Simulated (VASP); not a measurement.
**Core-hole spectrum of CdCl2**

Aim: an X-ray absorption edge of CdCl2 by the supercell core-hole method. The cell has space group R-3m. The start is a cell from a database of measured crystal structures.

Calculated with VASP 6.6.1; LDA; plane waves and PAW (Cl, Cd, Cl), in the first sound run; inputs show where later runs differ.

This is a report of a sequence of runs, with most program output left out.

The database entry behind the starting cell has ideal inner coordinates that were not refined, so it need not match the best structure at ambient conditions.

## (1) The structure

The structure is trigonal, space group R-3m (No. 166). Conventional cell: a = 3.850 Å, b = 3.850 Å, c = 17.460 Å, α = 90.00°, β = 90.00°, γ = 120.00°. Nearest to Cl lie 3 Cd at 2.66 Å. Nearest to Cd lie 6 Cl at 2.66 Å. Farther neighbours and most contacts between anions are not listed.

## (2) Supercell without a hole

The cell without a hole gives, with ICORELEVEL = 1, the Kohn-Sham core levels of the initial state. It is a supercell, which puts a hole 6.2 Å from its nearest image.

INCAR

```
SYSTEM = CdCl2
PREC = Accurate
ENCUT = 400
EDIFF = 1E-05
NELM = 100
ISMEAR = 0
SIGMA = 0.05
LREAL = .FALSE.
ALGO = Normal
GGA = CA
NBANDS = 48
LWAVE = .FALSE.
LCHARG = .FALSE.
KPAR = 8
ICORELEVEL = 1
```

POSCAR

```
CdCl2
1.0
    0.0000000000      2.2227985364     -5.8200000000
    5.7750000000      3.3341978046      0.0000000000
    5.7750000000     -3.3341978046      0.0000000000
Cl Cd Cl
1 3 5
Direct
    0.7500000000      0.7500000000      0.2500000000
    0.0000000000      0.0000000000      0.0000000000
    0.0000000000      0.3333333333      0.3333333333
    0.0000000000      0.6666666667      0.6666666667
    0.7500000000      0.0833333333      0.5833333333
    0.7500000000      0.4166666667      0.9166666667
    0.2500000000      0.2500000000      0.7500000000
    0.2500000000      0.5833333333      0.0833333333
    0.2500000000      0.9166666667      0.4166666667
```

KPOINTS

```
Automatic mesh
0
Gamma
4 4 4
0 0 0
```

PAW data sets: Cl, Cd and Cl (PBE family, release 64).

The run is started by

```sh
mpirun -np 8 vasp_std
```

Wall time 19 s (8 MPI ranks of Intel Xeon 6975P-C (Granite Rapids), shared host); peak memory 2.5 GiB.

These are scalar-relativistic Kohn-Sham levels of the ground state, with no core hole, so they are not binding energies. The PAW data sets were made with PBE, though LDA sets exist; this is a small mismatch.

This step gave:

| Quantity | Value |
| --- | --- |
| free energy (TOTEN) | -27.85 eV |
| Fermi energy | -0.2615 eV |
| pressure | -3.402 GPa |

The two shallowest core shells, for the first atom of each element alone. Core levels, by row:

| atom | shell | level below the valence-band top (eV) |
| --- | --- | --- |
| Cl1 | 2s | 244.3 |
| Cl1 | 2p | 183.2 |
| Cd2 | 4s | 100.3 |
| Cd2 | 4p | 61.36 |

## (3) K edge, Wyckoff site Cl c, full hole

This step: supercell core-hole method, LDA, full hole; plane waves and PAW (Cl, Cd, Cl) (VASP 6.6.1).

One core electron is taken from the first atom, which POSCAR lists as a species of its own, and NELECT stays that of the neutral valence shell, so the cell is charged against a background. NBANDS covers the range above the edge. The first density still holds the charge taken from the core, which is what the BRMIX lines of the log report.

INCAR

```
SYSTEM = CdCl2
PREC = Accurate
ENCUT = 400
EDIFF = 1E-06
NELM = 100
ISMEAR = 0
SIGMA = 0.05
LREAL = .FALSE.
ALGO = Normal
GGA = CA
NBANDS = 168
LWAVE = .FALSE.
LCHARG = .FALSE.
KPAR = 8
ICORELEVEL = 2
CLNT = 1
CLN = 1
CLL = 0
CLZ = 1
CH_LSPEC = .TRUE.
CH_NEDOS = 1500
CH_SIGMA = 1
NELECT = 78
```

POSCAR is that of step 2.

KPOINTS is that of step 2.

The run is started by

```sh
mpirun -np 8 vasp_std
```

Elapsed: 80 s, on 8 MPI ranks; peak memory 4 GiB.

This step gave:

```yaml
free_energy_toten: -43.22 eV
fermi_energy: -0.0114 eV
```

Smoothed further by a Gaussian, to a width of roughly 2 to 2.4 eV in all; heights scale with one over the cell volume; the energy axis is the program's own, and the fall at its high end is where NBANDS ends. Imaginary dielectric function times 10^5 against photon energy; read off at these points:

| photon energy (eV) | xx | yy | zz |
| --- | --- | --- | --- |
| 2747.0 | 1.4e-6 | 2.8e-6 | 4.2e-6 |
| 2748.0 | 2.4e-5 | 4.3e-5 | 6.4e-5 |
| 2749.0 | 2.0e-4 | 3.5e-4 | 5.2e-4 |
| 2750.0 | 6.1e-4 | 0.00112 | 0.00163 |
| 2751.0 | 9.1e-4 | 0.00155 | 0.00238 |
| 2752.0 | 0.00438 | 0.00472 | 0.00744 |
| 2753.0 | 0.0418 | 0.0420 | 0.0477 |
| 2754.0 | 0.179 | 0.179 | 0.152 |
| 2755.0 | 0.317 | 0.317 | 0.212 |
| 2755.2 | 0.320 | 0.321 | 0.207 |
| 2756.0 | 0.246 | 0.247 | 0.156 |
| 2757.0 | 0.167 | 0.168 | 0.151 |
| 2758.0 | 0.288 | 0.290 | 0.224 |
| 2759.0 | 0.459 | 0.456 | 0.307 |
| 2759.5 | 0.486 | 0.480 | 0.363 |
| 2760.0 | 0.457 | 0.450 | 0.422 |
| 2760.6 | 0.373 | 0.370 | 0.464 |
| 2761.0 | 0.307 | 0.308 | 0.454 |
| 2762.0 | 0.176 | 0.180 | 0.319 |
| 2763.0 | 0.126 | 0.129 | 0.194 |
| 2764.0 | 0.126 | 0.128 | 0.168 |
| 2765.0 | 0.142 | 0.142 | 0.180 |
| 2766.0 | 0.153 | 0.150 | 0.167 |
| 2767.0 | 0.173 | 0.167 | 0.152 |
| 2768.0 | 0.229 | 0.227 | 0.161 |
| 2769.0 | 0.308 | 0.308 | 0.202 |
| 2770.0 | 0.368 | 0.371 | 0.286 |
| 2770.7 | 0.381 | 0.390 | 0.350 |
| 2771.0 | 0.379 | 0.389 | 0.372 |
| 2771.9 | 0.350 | 0.355 | 0.400 |
| 2772.0 | 0.346 | 0.350 | 0.399 |
| 2773.0 | 0.305 | 0.299 | 0.358 |
| 2774.0 | 0.277 | 0.271 | 0.289 |
| 2775.0 | 0.260 | 0.256 | 0.267 |
| 2776.0 | 0.248 | 0.249 | 0.278 |
| 2777.0 | 0.242 | 0.241 | 0.267 |
| 2778.0 | 0.259 | 0.256 | 0.260 |
| 2779.0 | 0.291 | 0.295 | 0.259 |
| 2780.0 | 0.303 | 0.312 | 0.268 |
| 2781.0 | 0.314 | 0.319 | 0.286 |
| 2782.0 | 0.331 | 0.325 | 0.283 |
| 2782.2 | 0.332 | 0.324 | 0.280 |
| 2783.0 | 0.324 | 0.321 | 0.275 |
| 2784.0 | 0.304 | 0.307 | 0.303 |
| 2785.0 | 0.273 | 0.272 | 0.329 |
| 2786.0 | 0.249 | 0.248 | 0.307 |
| 2787.0 | 0.234 | 0.229 | 0.265 |
| 2788.0 | 0.185 | 0.177 | 0.196 |
| 2789.0 | 0.0978 | 0.0925 | 0.0957 |
| 2790.0 | 0.0287 | 0.0267 | 0.0255 |
| 2791.0 | 0.00483 | 0.00444 | 0.00395 |

The smoothed xx curve reaches a tenth of its top at about 2753 eV.

## (4) K edge, Wyckoff site Cl c, no hole

This step: supercell core-hole method, LDA, no hole; plane waves and PAW (Cl, Cd, Cl) (VASP 6.6.1).

With CLZ = 0 the final states feel no hole, which shows what the hole does. NBANDS covers the range above the edge.

Changes to INCAR since step 3:

```diff
@@ -18,3 +18,3 @@
 CLL = 0
-CLZ = 1
+CLZ = 0
 CH_LSPEC = .TRUE.
@@ -22,2 +22 @@
 CH_SIGMA = 1
-NELECT = 78
```

POSCAR is that of step 3.

KPOINTS is that of step 3.

The run is started by

```sh
mpirun -np 8 vasp_std
```

Run time: 69 s. Hardware: 8 MPI ranks; peak memory 4 GiB.

Numbers from this step:

* free energy (TOTEN): -27.85 eV
* Fermi energy: -0.2083 eV
* pressure: -3.454 GPa

The imaginary dielectric function times 10^5 has structure finer than the step of the table below, so its rows give means over 2 eV, whole bins alone (the curve runs from 2750 to 2794 eV). Peaks (eV: height): xx 2755.5: 0.389, 2760.2: 0.597, 2771.2: 0.358, 2783.6: 0.350; yy 2755.5: 0.389, 2760.2: 0.597, 2771.5: 0.360, 2783.6: 0.353; zz 2755.2: 0.271, 2761.3: 0.525, 2772.6: 0.378, 2785.6: 0.356.

Smoothed further by a Gaussian, to a width of roughly 2 to 2.4 eV in all; heights scale with one over the cell volume; the energy axis is the program's own, and the fall at its high end is where NBANDS ends. Imaginary dielectric function times 10^5 against photon energy; means over each step:

| photon energy (eV) | xx | yy | zz |
| --- | --- | --- | --- |
| 2752 | 0.00603 | 0.00603 | 0.00798 |
| 2754 | 0.174 | 0.173 | 0.146 |
| 2756 | 0.320 | 0.320 | 0.229 |
| 2758 | 0.274 | 0.274 | 0.237 |
| 2760 | 0.551 | 0.551 | 0.404 |
| 2762 | 0.331 | 0.331 | 0.447 |
| 2764 | 0.163 | 0.163 | 0.238 |
| 2766 | 0.155 | 0.155 | 0.197 |
| 2768 | 0.190 | 0.191 | 0.160 |
| 2770 | 0.311 | 0.310 | 0.227 |
| 2772 | 0.346 | 0.348 | 0.354 |
| 2774 | 0.298 | 0.296 | 0.319 |
| 2776 | 0.267 | 0.269 | 0.296 |
| 2778 | 0.253 | 0.250 | 0.272 |
| 2780 | 0.285 | 0.287 | 0.259 |
| 2782 | 0.325 | 0.323 | 0.284 |
| 2784 | 0.343 | 0.344 | 0.300 |
| 2786 | 0.290 | 0.290 | 0.344 |
| 2788 | 0.186 | 0.182 | 0.221 |
| 2790 | 0.0345 | 0.0314 | 0.0374 |
| 2792 | 6.9e-4 | 5.6e-4 | 6.2e-4 |

The smoothed xx curve reaches a tenth of its top at about 2753 eV.

## (5) Summary

This step: supercell core-hole method, LDA; plane waves and PAW (VASP 6.6.1).

Derived from the runs above.

Core-hole runs:

| site | hole | cost (core minutes) |
| --- | --- | --- |
| Cl c | full hole | 10.67 |
| Cl c | no hole | 9.2 |

## (6) Summary of results

```
K edge of Cl c, full hole : xx reaches a tenth of its top at 2753.1 eV on the program's axis; share within the next 5 eV of the next 20 eV: 21 %
K edge of Cl c, no hole   : xx reaches a tenth of its top at 2753.4 eV on the program's axis; share within the next 5 eV of the next 20 eV: 22 %
```

In words: The Cl K edge, for light polarised along x, reaches a tenth of its top at 2753.1 eV on the program's axis. That mark passes over any weaker pre-edge, and only dipole transitions enter. In the charged run (full hole) weight just under or at the onset may be a state bound to the hole or the highest filled band counted as a final state; this wasn't checked, so onset and share of that run are in doubt. Share of the first 20 eV of absorption that lies within 5 eV of the onset: 22 % with no hole and 21 % with full hole. Measured from each run's own onset, the share hardly changes. One site of the element was run (Wyckoff letter c). With 9 atoms and a 4×4×4 mesh the peak shapes still carry the imprint of the mesh, and the holes are close enough to feel one another. The fall at the high end is where NBANDS ends. The other core electrons stay frozen, so neither the program's energy axis nor the change of TOTEN is an excitation energy; spectra are aligned at the onset when set beside measurement. The given cell is kept, although it stands at -3.4 GPa at LDA and ENCUT = 400 eV, which holds the mismatch of the given cell with this functional and any basis-set error. The atoms weren't relaxed and carry forces of up to 0.40 eV/Å at LDA in the cell without a hole, so the numbers belong to the given coordinates, and a relaxation would change them. Not tabulated here, as repeats of values shown or as unfit to read for their mesh, reference level or band range: gaps (K edge, supercell without a hole); pressures of a box with vacuum or a charge (K edge); core levels (K edge).

[Lines on the potential files, build, host, timing and source positions are cut from VASP's logs without a mark.]

[Logs are printed without paths, hosts, clocks, repeated set-up lines and the standing remarks that a program may print on its own settings, such as how far it seeks lower states.]

[Hosts, paths, dates, database ids (printed as entryN), source tags and the programs' standing remarks are cut or masked in the printed files.]
